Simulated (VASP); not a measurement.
# GdTl (Pm-3m) in VASP: further runs, part 2 of 3

VASP 6.6.1. The steps go on from the part before.

## Step 3: Single point, PBEsol, collinear spin, ferromagnetic start

This run uses another cell than the first one, of 27.73 Å³/atom, 1.020 times its volume.

Contents of INCAR:

```
SYSTEM = GdTl
PREC     = Accurate       ! precision mode
ENCUT    = 520            ! plane-wave cutoff, eV
EDIFF    = 1E-6           ! SCF threshold, eV
ISMEAR   = -1             ! smearing method
SIGMA    = 0.15           ! smearing width, eV
LREAL    = .FALSE.        ! projectors in reciprocal space
LASPH    = .TRUE.         ! aspherical terms in the spheres
NELM     = 150            ! most SCF steps
ALGO     = Normal         ! electronic algorithm
ISIF     = 2              ! what is computed and relaxed
LWAVE    = .FALSE.        ! write WAVECAR
LCHARG   = .TRUE.         ! write CHGCAR
ISPIN    = 2              ! spin polarisation
MAGMOM   = 7 0            ! initial moments
LORBIT   = 11             ! projections on sites
LMAXMIX  = 6              ! l up to which the mixer works
GGA      = PS             ! functional
LELF     = .TRUE.         ! ELF
LVHAR    = .TRUE.       
NBANDS   = 26             ! bands
```

Contents of KPOINTS:

```
regular mesh
0
G
  8 8 8
  0 0 0
```

Contents of POSCAR:

```
GdTl
1.0
    3.8135648500      0.0000000000      0.0000000000
    0.0000000000      3.8135648500      0.0000000000
    0.0000000000      0.0000000000      3.8135648500
Gd Tl
1 1
Direct
    0.0000000000      0.0000000000      0.0000000000
    0.5000000000      0.5000000000      0.5000000000
```

Potentials or basis: VASP PAW PBE potentials, release 64 (Gd, Tl_d).

The run is started by

```bash
cat potpaw_PBE.64/Gd/POTCAR potpaw_PBE.64/Tl_d/POTCAR > POTCAR
mpirun -np 1 vasp_std > vasp.out
```

OUTCAR:

```text
SYSTEM = GdTl
   PREC = Accurate
   ENCUT = 520
   EDIFF = 1E-6
   ISMEAR = -1
   LREAL = .FALSE.
   LASPH = .TRUE.
   NELM = 150
   ISIF = 2
   ISPIN = 2
   LORBIT = 11
   GGA = PS

 ion  position               nearest neighbor table
   1  0.000  0.000  0.000-   2 3.30   2 3.30   2 3.30   2 3.30   2 3.30   2 3.30   2 3.30   2 3.30

   2  0.500  0.500  0.500-   1 3.30   1 3.30   1 3.30   1 3.30   1 3.30   1 3.30   1 3.30   1 3.30

  LATTYP: Found a simple cubic cell.
 ALAT       =     3.8135648500

  Lattice vectors:

 A1 = (   3.8135648500,   0.0000000000,   0.0000000000)
 A2 = (   0.0000000000,   3.8135648500,   0.0000000000)
 A3 = (   0.0000000000,   0.0000000000,   3.8135648500)

Analysis of symmetry for initial positions (statically):
=====================================================================
 Subroutine PRICEL returns:
 Original cell was already a primitive cell.

 Routine SETGRP: Setting up the symmetry group for a
 simple cubic supercell.

 Subroutine GETGRP returns: Found 48 space group operations
[... 9 lines left out ...]

 Routine SETGRP: Setting up the symmetry group for a
 simple cubic supercell.

 Subroutine GETGRP returns: Found 48 space group operations
 (whereof 48 operations were pure point group operations)
 out of a pool of 48 trial point group operations.

The dynamic configuration has the point symmetry O_h .

Analysis of structural, dynamic, and magnetic symmetry:
=====================================================================
 Subroutine PRICEL returns:
 Original cell was already a primitive cell.

 Routine SETGRP: Setting up the symmetry group for a
 simple cubic supercell.

 Subroutine GETGRP returns: Found 48 space group operations
 (whereof 48 operations were pure point group operations)
 out of a pool of 48 trial point group operations.

[... 140 lines left out ...]
  ---------------------------------------------------
  ext. energy  EPLUGINS =         0.00000000
  ---------------------------------------------------
  free energy    TOTEN  =       -15.65726640 eV

  energy without entropy =      -15.47550338  energy(sigma->0) =      -15.56638489

 E-fermi :   5.4728     XC(G=0): -10.7394

 val. band max:        5.4472501881   @ k =   0.5000   0.5000   0.2500
 cond. band min:       5.4958985134   @ k =   0.1250   0.0000   0.0000
 fundamental gap:      0.0486483254
 Fermi energy:         5.4727909819

 spin component 1

 k-point     1 :       0.0000    0.0000    0.0000
  band No.  band energies     occupation
      1     -39.7575      1.00000
      2     -17.1224      1.00000
      3     -17.1224      1.00000
      4     -17.1224      1.00000
      5      -6.1463      1.00000
      6      -6.1463      1.00000
[... 685 lines left out ...]
     25      11.3196      0.00000
     26      12.5979      0.00000

 [... further k-points ...]

 spin component 2

 k-point     1 :       0.0000    0.0000    0.0000
  band No.  band energies     occupation
      1     -36.6457      1.00000
      2     -14.8436      1.00000
      3     -14.8436      1.00000
      4     -14.8436      1.00000
      5      -6.1475      1.00000
      6      -6.1475      1.00000
[... 685 lines left out ...]
     25      12.3186      0.00000
     26      13.2266      0.00000

 [... further k-points ...]

------------------------ aborting loop because EDIFF is reached ----------------------------------------

  FORCE on cell =-STRESS in cart. coord.  units (eV):
  Direction    XX          YY          ZZ          XY          YZ          ZX
  --------------------------------------------------------------------------------------
  -------------------------------------------------------------------------------------
  Total       -0.4499498     -0.4499498     -0.4499498      0.0000000      0.0000000      0.0000000
  in kB      -12.9981410    -12.9981410    -12.9981410      0.0000000      0.0000000      0.0000000
  external PRESSURE =     -12.9981410 kB  Pullay stress =       0.0000000 kB

 VOLUME and BASIS-vectors are now :
 -----------------------------------------------------------------------------
  energy-cutoff  :      520.00
  volume of cell :       55.46
      direct lattice vectors                 reciprocal lattice vectors
     3.813564850  0.000000000  0.000000000     0.262221842  0.000000000  0.000000000
     0.000000000  3.813564850  0.000000000     0.000000000  0.262221842  0.000000000
     0.000000000  0.000000000  3.813564850     0.000000000  0.000000000  0.262221842

 POSITION                                       TOTAL-FORCE (eV/Angst)
 -----------------------------------------------------------------------------------
      0.00000      0.00000      0.00000         0.000000      0.000000      0.000000
      1.90678      1.90678      1.90678         0.000000      0.000000      0.000000
 -----------------------------------------------------------------------------------
    total drift:                                0.000000      0.000000      0.000000

  FREE ENERGIE OF THE ION-ELECTRON SYSTEM (eV)
  ---------------------------------------------------
  free  energy   TOTEN  =       -15.6572664024 eV

  energy  without entropy=      -15.4755033755  energy(sigma->0) =      -15.56638489

 total charge

# of ion       s       p       d       f       tot
--------------------------------------------------
    1        2.035   5.575   0.504   7.085  15.199
    2        1.076   0.669   9.599   0.000  11.344
--------------------------------------------------
tot          3.112   6.244  10.103   7.085  26.543

 magnetization (x)

# of ion       s       p       d       f       tot
--------------------------------------------------
    1       -0.000  -0.066   0.161   6.699   6.794
    2       -0.013  -0.012   0.007   0.000  -0.018
--------------------------------------------------
tot         -0.013  -0.078   0.168   6.699   6.776
```

stdout:

```text
POSCAR found type information on POSCAR GdTl
 POSCAR found :  2 types and       2 ions
 scaLAPACK will be used
 -----------------------------------------------------------------------------
|                                                                             |
|                                                                             |
|     You enforced a specific xc type in the INCAR file but a different       |
|     I HOPE YOU KNOW WHAT YOU ARE DOING!                                     |
|                                                                             |
 -----------------------------------------------------------------------------

 LDA part: xc-table for (Slater+PW92), standard interpolation
 POSCAR, INCAR and KPOINTS ok, starting setup
 FFT: planning ... GRIDC
 FFT: planning ... GRID_SOFT
 FFT: planning ... GRID
 WAVECAR not read
 entering main loop
```

It took 3.6 min on 1 thread of Intel Xeon 8259CL, shared host; peak memory 0.24 GiB.

What came out:

```yaml
Free_energy: -15.6573 eV
Pressure: -1.3 GPa
Net_moment: 7.20 μB per cell
Site_moments: Gd +6.79; Tl -0.02 μB
Valence_electrons_inside_the_program's_atomic_spheres: Gd 15.20; Tl 11.34
```

Caveat: the PAW data sets were made with another functional, which shifts forces and pressure a little; spin-orbit coupling is left out, which moves the levels of the heavy elements; without U or exact exchange the f levels are misplaced, which can shift volumes. The state reached can hang on the start; a lower one may exist.

(Continued in part 3 of 3.)
